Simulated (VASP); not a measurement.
# MgAu (Pm-3m) in VASP: further runs

The runs below take MgAu through single point, with r2SCAN.

Program: VASP 6.6.1. These are calculated values, not measurements. Logs are shortened: lines on timing, memory, paths and dates and some standing lists are left out, and cuts for length are marked.

## (1) The cell of the first run

Symmetry: Pm-3m, No. 221, cubic system. Conventional cell: a = 3.227 Å, b = 3.227 Å, c = 3.227 Å, α = 90.00°, β = 90.00°, γ = 90.00°. Within 3.7 Å of Mg (site symmetry m-3m) lie 8 Au at 2.80 Å and 6 Mg at 3.23 Å. Within 3.7 Å of Au (site symmetry m-3m) lie 8 Mg at 2.80 Å and 6 Au at 3.23 Å.

## (2) Single point, r2SCAN

POSCAR reads:

```
MgAu
1.0
    3.2273999300      0.0000000000      0.0000000000
    0.0000000000      3.2273999300      0.0000000000
    0.0000000000      0.0000000000      3.2273999300
Mg Au
1 1
Direct
    0.5000000000      0.5000000000      0.5000000000
    0.0000000000      0.0000000000      0.0000000000
```

INCAR.step1 reads:

```
SYSTEM = MgAu
PREC = Accurate ; ENCUT = 660
ISMEAR = -1 ; SIGMA = 0.1
LREAL = .False. ; LASPH = .True.
NELM = 120 ; NBANDS = 14
GGA = PE ; ALGO = Normal
EDIFF = 1E-5 ; LWAVE = .True.
LCHARG = .False. ; GGA_COMPAT = .False.
```

INCAR.step2 reads:

```
SYSTEM = MgAu
PREC = Accurate ; ENCUT = 660
EDIFF = 1E-6 ; ISMEAR = -1
SIGMA = 0.1 ; LREAL = .False.
LASPH = .True. ; NELM = 120
ALGO = Normal ; ISIF = 2
LWAVE = .False. ; LCHARG = .False.
METAGGA = R2SCAN ; LMIXTAU = .True.
NBANDS = 14 ; ISTART = 1
GGA_COMPAT = .False.
```

KPOINTS reads:

```
regular mesh
0
Gamma
  10 10 10
  0 0 0
```

Potentials or basis: VASP PAW PBE potentials, release 64 (Mg, Au).

Started as:

```bash
$ cat potpaw_PBE.64/Mg/POTCAR potpaw_PBE.64/Au/POTCAR > POTCAR
$ cp INCAR.step1 INCAR
$ mpirun -np 1 vasp_std > vasp.out
$ cp INCAR.step2 INCAR
$ mpirun -np 1 vasp_std > vasp.out
```

OUTCAR:

```text
SYSTEM = MgAu
   PREC = Accurate
   ENCUT = 660
   EDIFF = 1E-6
   ISMEAR = -1
   LREAL = .False.
   LASPH = .True.
   NELM = 120
   ISIF = 2
   METAGGA = R2SCAN
   ISTART = 1

 ion  position               nearest neighbor table
   1  0.500  0.500  0.500-   2 2.80   2 2.80   2 2.80   2 2.80   2 2.80   2 2.80   2 2.80   2 2.80

   2  0.000  0.000  0.000-   1 2.80   1 2.80   1 2.80   1 2.80   1 2.80   1 2.80   1 2.80   1 2.80

  LATTYP: Found a simple cubic cell.
 ALAT       =     3.2273999300

  Lattice vectors:

 A1 = (   3.2273999300,   0.0000000000,   0.0000000000)
 A2 = (   0.0000000000,   3.2273999300,   0.0000000000)
 A3 = (   0.0000000000,   0.0000000000,   3.2273999300)

Analysis of symmetry for initial positions (statically):
=====================================================================
 Subroutine PRICEL returns:
 Original cell was already a primitive cell.

 Routine SETGRP: Setting up the symmetry group for a
 simple cubic supercell.

 Subroutine GETGRP returns: Found 48 space group operations
 (whereof 48 operations were pure point group operations)
 out of a pool of 48 trial point group operations.

The static configuration has the point symmetry O_h .

Analysis of symmetry for dynamics (positions and initial velocities):
=====================================================================
 Subroutine PRICEL returns:
 Original cell was already a primitive cell.

 Routine SETGRP: Setting up the symmetry group for a
 simple cubic supercell.

 Subroutine GETGRP returns: Found 48 space group operations
 (whereof 48 operations were pure point group operations)
 out of a pool of 48 trial point group operations.

The dynamic configuration has the point symmetry O_h .

 Subroutine INISYM returns: Found 48 space group operations
 (whereof 48 operations are pure point group operations),
 and found     1 'primitive' translations

----------------------------------------------------------------------------------------

                                     Primitive cell

  volume of cell :      33.6170

  direct lattice vectors                    reciprocal lattice vectors
     3.227399930  0.000000000  0.000000000     0.309846942  0.000000000  0.000000000
     0.000000000  3.227399930  0.000000000     0.000000000  0.309846942  0.000000000
     0.000000000  0.000000000  3.227399930     0.000000000  0.000000000  0.309846942

  length of vectors
     3.227399930  3.227399930  3.227399930     0.309846942  0.309846942  0.309846942

  position of ions in fractional coordinates (direct lattice)
     0.500000000  0.500000000  0.500000000
     0.000000000  0.000000000  0.000000000

  ion indices of the primitive-cell ions
   primitive index   ion index
                 1           1
                 2           2

----------------------------------------------------------------------------------------

 KPOINTS: regular mesh

Automatic generation of k-mesh.
 Grid dimensions read from file:
 generate k-points for:   10   10   10

 Generating k-lattice:

  Cartesian coordinates                     Fractional coordinates (reciprocal lattice)
     0.030984694  0.000000000  0.000000000     0.100000000  0.000000000  0.000000000
     0.000000000  0.030984694  0.000000000     0.000000000  0.100000000  0.000000000
     0.000000000  0.000000000  0.030984694     0.000000000  0.000000000  0.100000000

  Length of vectors
     0.030984694  0.030984694  0.030984694

  Shift w.r.t. Gamma in fractional coordinates (k-lattice)
     0.000000000  0.000000000  0.000000000

 Subroutine IBZKPT returns following result:
 ===========================================

 Found     56 irreducible k-points:

 Following reciprocal coordinates:
            Coordinates               Weight
  0.000000  0.000000  0.000000      1.000000
  0.100000  0.000000  0.000000      6.000000
  0.200000  0.000000  0.000000      6.000000
  0.300000  0.000000  0.000000      6.000000
  0.400000  0.000000  0.000000      6.000000
  0.500000  0.000000  0.000000      3.000000
[... 16 lines left out ...]
  0.200000  0.100000  0.100000     24.000000
  0.300000  0.100000  0.100000     24.000000
 [... further k-points ...]
   k-points           NKPTS =     56   k-points in BZ     NKDIM =     56   number of bands    NBANDS=     14
   number of dos      NEDOS =    301   number of ions     NIONS =      2
   total plane-waves  NPLWV =  21952
   dimension x,y,z NGX =    28 NGY =   28 NGZ =   28
   dimension x,y,z NGXF=    56 NGYF=   56 NGZF=   56
   ions per type =               1   1
   NGX,Y,Z   is equivalent  to a cutoff of  14.42, 14.42, 14.42 a.u.
   NGXF,Y,Z  is equivalent  to a cutoff of  28.85, 28.85, 28.85 a.u.
 SYSTEM =  MgAu
   PREC   = accura    normal or accurate (medium, high low for compatibility)
   ISTART =      1    job   : 0-new  1-cont  2-samecut
   ICHARG =      0    charge: 1-file 2-atom 10-const
   ISPIN  =      1    spin polarized calculation?
   LNONCOLLINEAR =      F non collinear calculations
   LSORBIT =      F    spin-orbit coupling
   LASPH  =      T    aspherical Exc in radial PAW
   ENCUT  =  660.0 eV  48.51 Ry    6.96 a.u.   6.76  6.76  6.76*2*pi/ulx,y,z
   NELM   =    120;   NELMIN=  2; NELMDL=  0     # of ELM steps
   EDIFF  = 0.1E-05   stopping-criterion for ELM
   LREAL  =      F    real-space projection
   EDIFFG = 0.1E-04   stopping-criterion for IOM
   NSW    =      0    number of steps for IOM
   IBRION =     -1    ionic relax: 0-MD 1-quasi-New 2-CG
   NFREE  =      0    steps in history (QN), initial steepest desc. (CG)
   ISIF   =      2    stress and relaxation
   ISYM   =      2    0-nonsym 1-usesym 2-fastsym
   POTIM  = 0.5000    time-step for ionic-motion
   TEBEG  =    0.0;   TEEND  =   0.0 temperature during run
   PSTRESS=    0.0 pullay stress
   NELECT =      13.0000    total number of electrons
   NUPDOWN=      -1.0000    fix difference up-down
   EMIN   =  10.00;   EMAX   =-10.00  energy-range for DOS
   EFERMI =   0.00;   METHOD = LEGACY
   ISMEAR =    -1;   SIGMA  =   0.10  broadening in eV -4-tet -1-fermi 0-gaus
   EFERMI_NEDOS =   21; number of points for ismear=-14 and -15
   IALGO  =     38    algorithm
   IMIX   =      4    mixing-type and parameters
     AMIX     =   0.40;   BMIX     =  1.00
     AMIX_MAG =   1.60;   BMIX_MAG =  1.00
  volume/ion in A,a.u.               =      16.81       113.43
  Fermi-wavevector in a.u.,A,eV,Ry     =   1.192714  2.253904 19.355211  1.422568
  Thomas-Fermi vector in A             =   2.328746
   LORBIT       =      0    0 simple, 1 ext, 2 COOP (PROOUT), +10 PAW based schemes
   METAGGA = R2SCAN    functional components
   LHFCALC =     F    Hartree Fock is set to
   AEXX    =    0.0000 exact exchange contribution
   IVDW    =     0    specifies the selected vdW correction
   LEPSILON=     F    determine dielectric tensor
   LRPA    =     F    only Hartree local field effects (RPA)
 non-spin polarized calculation
  energy-cutoff  :      660.00
  volume of cell :       33.62
 maximum number of plane-waves:      1328
 NGX is ok and might be reduce to    28
   NGX = 13   NGY = 13   NGZ = 13

 number of electron      12.9999999 magnetization

 Free energy of the ion-electron system (eV)
  ---------------------------------------------------
  ext. energy  EPLUGINS =         0.00000000
  ---------------------------------------------------
  free energy    TOTEN  =       -55.99769903 eV

  energy without entropy =      -55.98552694  energy(sigma->0) =      -55.99161298

 E-fermi :   7.1308     XC(G=0): -11.9991

 val. band max:        6.8260179861   @ k =   0.5000   0.4000   0.4000
 cond. band min:       7.1813708642   @ k =   0.5000   0.5000   0.3000
 fundamental gap:      0.3553528781
 Fermi energy:         7.1307547877

 k-point     1 :       0.0000    0.0000    0.0000
  band No.  band energies     occupation
      1      -2.7016      2.00000
      2       0.8083      2.00000
      3       0.8083      2.00000
      4       2.7625      2.00000
      5       2.7625      2.00000
      6       2.7625      2.00000
      7      12.9849      0.00000
      8      12.9849      0.00000
      9      12.9849      0.00000
     10      16.6556      0.00000
     11      16.6556      0.00000
     12      18.7354      0.00000
     13      25.6693      0.00000
     14      25.6693      0.00000

 k-point     2 :       0.1000    0.0000    0.0000
  band No.  band energies     occupation
      1      -2.5296      2.00000
      2       0.8374      2.00000
      3       0.8914      2.00000
      4       2.6799      2.00000
      5       2.6799      2.00000
      6       2.7717      2.00000
      7      11.6469      0.00000
      8      13.2189      0.00000
      9      13.2189      0.00000
     10      16.4955      0.00000
     11      17.3830      0.00000
     12      19.6435      0.00000
     13      25.0883      0.00000
     14      25.0883      0.00000

 k-point     3 :       0.2000    0.0000    0.0000
  band No.  band energies     occupation
      1      -2.0397      2.00000
      2       0.9151      2.00000
      3       1.1332      2.00000
      4       2.4738      2.00000
      5       2.4738      2.00000
      6       2.7957      2.00000
      7       9.4232      0.00000
      8      13.8657      0.00000
      9      13.8657      0.00000
     10      16.0829      0.00000
     11      17.9601      0.00000
     12      22.1555      0.00000
     13      23.6485      0.00000
     14      23.6485      0.00000

 k-point     4 :       0.3000    0.0000    0.0000
  band No.  band energies     occupation
      1      -1.3296      2.00000
      2       1.0139      2.00000
      3       1.5265      2.00000
      4       2.2369      2.00000
      5       2.2369      2.00000
      6       2.8257      2.00000
      7       7.2576      0.43911
      8      14.7839      0.00000
      9      14.7839      0.00000
     10      15.5872      0.00000
     11      18.4827      0.00000
     12      22.0471      0.00000
     13      22.0471      0.00000
     14      23.3588      0.00000

 k-point     5 :       0.4000    0.0000    0.0000
  band No.  band energies     occupation
      1      -0.6354      2.00000
      2       1.0965      2.00000
      3       2.0573      2.00000
      4       2.0573      2.00000
      5       2.1015      2.00000
      6       2.8502      2.00000
      7       5.3973      2.00000
      8      15.1978      0.00000
      9      15.7428      0.00000
     10      15.7428      0.00000
     11      19.1766      0.00000
[... 276 lines left out ...]
 k-point    22 :       0.1000    0.1000    0.1000
  band No.  band energies     occupation
      1      -2.1862      2.00000
      2       0.9772      2.00000
      3       0.9772      2.00000
      4       2.5874      2.00000
      5       2.6086      2.00000
      6       2.6086      2.00000
      7      12.0091      0.00000
      8      12.0091      0.00000
      9      12.1488      0.00000
     10      17.9265      0.00000
     11      17.9265      0.00000
     12      20.7189      0.00000
     13      23.8427      0.00000
     14      23.8427      0.00000

 k-point    23 :       0.2000    0.1000    0.1000
  band No.  band energies     occupation
      1      -1.6987      2.00000
      2       1.0527      2.00000
      3       1.2177      2.00000
      4       2.3870      2.00000
      5       2.3881      2.00000
      6       2.6283      2.00000
      7       9.8091      0.00000
      8      12.5764      0.00000
      9      12.6650      0.00000
     10      17.4407      0.00000
     11      19.2513      0.00000
     12      22.1687      0.00000
     13      22.6288      0.00000
     14      22.6678      0.00000

 k-point    24 :       0.3000    0.1000    0.1000
  band No.  band energies     occupation
      1      -0.9954      2.00000
      2       1.1519      2.00000
      3       1.5128      2.00000
      4       2.1299      2.00000
      5       2.2678      2.00000
      6       2.6600      2.00000
      7       7.6245      0.01424
      8      13.3625      0.00000
      9      13.4707      0.00000
     10      16.7506      0.00000
     11      20.0596      0.00000
     12      20.4963      0.00000
     13      21.8026      0.00000
     14      23.9925      0.00000

 [... further k-points ...]

------------------------ aborting loop because EDIFF is reached ----------------------------------------

  FORCE on cell =-STRESS in cart. coord.  units (eV):
  Direction    XX          YY          ZZ          XY          YZ          ZX
  --------------------------------------------------------------------------------------
  -------------------------------------------------------------------------------------
  Total        0.7625249      0.7625249      0.7625249     -0.0000000     -0.0000000     -0.0000000
  in kB       36.3417872     36.3417872     36.3417872     -0.0000000     -0.0000000     -0.0000000
  external PRESSURE =      36.3417872 kB  Pullay stress =       0.0000000 kB

 VOLUME and BASIS-vectors are now :
 -----------------------------------------------------------------------------
  energy-cutoff  :      660.00
  volume of cell :       33.62
      direct lattice vectors                 reciprocal lattice vectors
     3.227399930  0.000000000  0.000000000     0.309846942  0.000000000  0.000000000
     0.000000000  3.227399930  0.000000000     0.000000000  0.309846942  0.000000000
     0.000000000  0.000000000  3.227399930     0.000000000  0.000000000  0.309846942

 POSITION                                       TOTAL-FORCE (eV/Angst)
 -----------------------------------------------------------------------------------
      1.61370      1.61370      1.61370         0.000000      0.000000      0.000000
      0.00000      0.00000      0.00000         0.000000      0.000000      0.000000
 -----------------------------------------------------------------------------------
    total drift:                                0.000000     -0.000000     -0.000000

  FREE ENERGIE OF THE ION-ELECTRON SYSTEM (eV)
  ---------------------------------------------------
  free  energy   TOTEN  =       -55.9976990297 eV

  energy  without entropy=      -55.9855269380  energy(sigma->0) =      -55.99161298
```

Wall time 2 min (1 thread of Oxide Virtual Turin-like, shared host); peak memory 0.16 GiB.

What came out:

- Free energy: -55.9977 eV
- Pressure: 3.6 GPa
- Band gap on the k mesh: zero (an odd number of electrons rules out a gap without spin polarisation)

Caveat: the cell stands under pressure; the PAW data sets were made with another functional, which shifts forces and pressure a little; spin-orbit coupling is left out, which moves the levels of the heavy elements.

## (3) Single point, r2SCAN

This run uses another cell than the first one, of 17.16 Å³/atom.

POSCAR reads:

```
MgAu
1.0
    3.2496585700      0.0000000000      0.0000000000
    0.0000000000      3.2496585700      0.0000000000
    0.0000000000      0.0000000000      3.2496585700
Mg Au
1 1
Direct
    0.5000000000      0.5000000000      0.5000000000
    0.0000000000      0.0000000000      0.0000000000
```

INCAR.step1 reads:

```
SYSTEM = MgAu
ALGO = Normal
EDIFF = 1E-5
ENCUT = 660
GGA = PE
GGA_COMPAT = .False.
ISMEAR = -1
LASPH = .True.
LCHARG = .False.
LREAL = .False.
LWAVE = .True.
NBANDS = 14
NELM = 120
PREC = Accurate
SIGMA = 0.1
```

INCAR.step2 reads:

```
SYSTEM = MgAu
ALGO = Normal
EDIFF = 1E-6
ENCUT = 660
GGA_COMPAT = .False.
ISIF = 2
ISMEAR = -1
ISTART = 1
LASPH = .True.
LCHARG = .False.
LMIXTAU = .True.
LREAL = .False.
LWAVE = .False.
METAGGA = R2SCAN
NBANDS = 14
NELM = 120
PREC = Accurate
SIGMA = 0.1
```

KPOINTS reads:

```
k-points
0
Gamma
  10 10 10
  0 0 0
```

Potentials or basis: VASP PAW PBE potentials, release 64 (Mg, Au).

Started as:

```bash
$ cat potpaw_PBE.64/Mg/POTCAR potpaw_PBE.64/Au/POTCAR > POTCAR
$ cp INCAR.step1 INCAR
$ mpirun -np 1 vasp_std > vasp.out
$ cp INCAR.step2 INCAR
$ mpirun -np 1 vasp_std > vasp.out
```

It took 1.9 min on 1 thread of Oxide Virtual Turin-like, shared host; peak memory 0.16 GiB.

The run converged. Its results:

| Property | Result |
| --- | --- |
| Free energy | -56.0087 eV |
| Pressure | 1.4 GPa |
| Band gap on the k mesh | zero (an odd number of electrons rules out a gap without spin polarisation) |

Levels at points of the mesh, in eV from the Fermi level:
```csv
k point,band 2,band 3,band 4,band 5,band 6,band 7,band 8,band 9,band 10,band 11
"(0.00, 0.00, 0.00)",-6.19,-6.19,-4.31,-4.31,-4.31,5.80,5.80,5.80,9.44,9.44
"(0.50, 0.00, 0.00)",-5.88,-5.05,-5.05,-4.44,-4.22,-2.72,7.93,9.03,9.03,12.72
"(0.50, 0.50, 0.00)",-6.03,-4.94,-4.94,-3.53,-1.44,-1.44,-0.62,4.51,12.52,13.05
"(0.50, 0.50, 0.50)",-6.30,-6.30,-3.49,-3.49,2.03,2.03,2.03,2.77,5.72,6.52
```

Caveat: the PAW data sets were made with another functional, which shifts forces and pressure a little; spin-orbit coupling is left out, which moves the levels of the heavy elements.

The gap in the log of VASP goes by the Fermi energy; the results here count the filled bands.